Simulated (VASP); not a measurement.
NbRh, 4 atoms in the cell. Symmetry: Pmma, No. 51, orthorhombic system. The conventional cell has a = 4.510 Å, b = 2.813 Å, c = 4.808 Å, α = 90.00°, β = 90.00°, γ = 90.00°. Rh (site symmetry mm2) has 8 Nb at 2.74 to 2.83 Å and 4 Rh at 2.80 to 2.81 Å as nearest neighbours. Nb (site symmetry mm2) is surrounded by 8 Rh at 2.74 to 2.83 Å and 4 Nb at 2.81 to 2.85 Å. 

```yaml
Program: VASP 6.6.1
Task: single point
Functional: r2SCAN
Potentials_or_basis: VASP PAW PBE potentials, release 64 (Rh_pv, Nb_sv)
Cutoff: 520 eV
k_mesh: 5 × 7 × 5
Occupations: fermi-dirac, width 0.05 eV
Spin: no spin polarisation
Hubbard_terms: Nb d U = 3 eV, Rh d U = 3 eV
Further_INCAR_settings: ALGO = Normal; EDIFF = 1e-06; NBANDS = 36
```

Potentials or basis: VASP PAW PBE potentials, release 64 (Rh_pv, Nb_sv).

Command:

```sh
$ cat potpaw_PBE.64/Rh_pv/POTCAR potpaw_PBE.64/Nb_sv/POTCAR > POTCAR
$ mpirun -np 1 vasp_std > vasp.out
```

Hardware: 1 thread of Intel(R) Xeon(R) Platinum 8375C CPU @ 2.90GHz (Ice Lake), on a shared host.

Question: Estimate the wall time of this run.

Answer: Wall time 7.1 min on 1 thread of Intel(R) Xeon(R) Platinum 8375C CPU @ 2.90GHz (Ice Lake), with other jobs on the host, peak memory 0.21 GiB. Counts: scf iterations 23, k points 36.
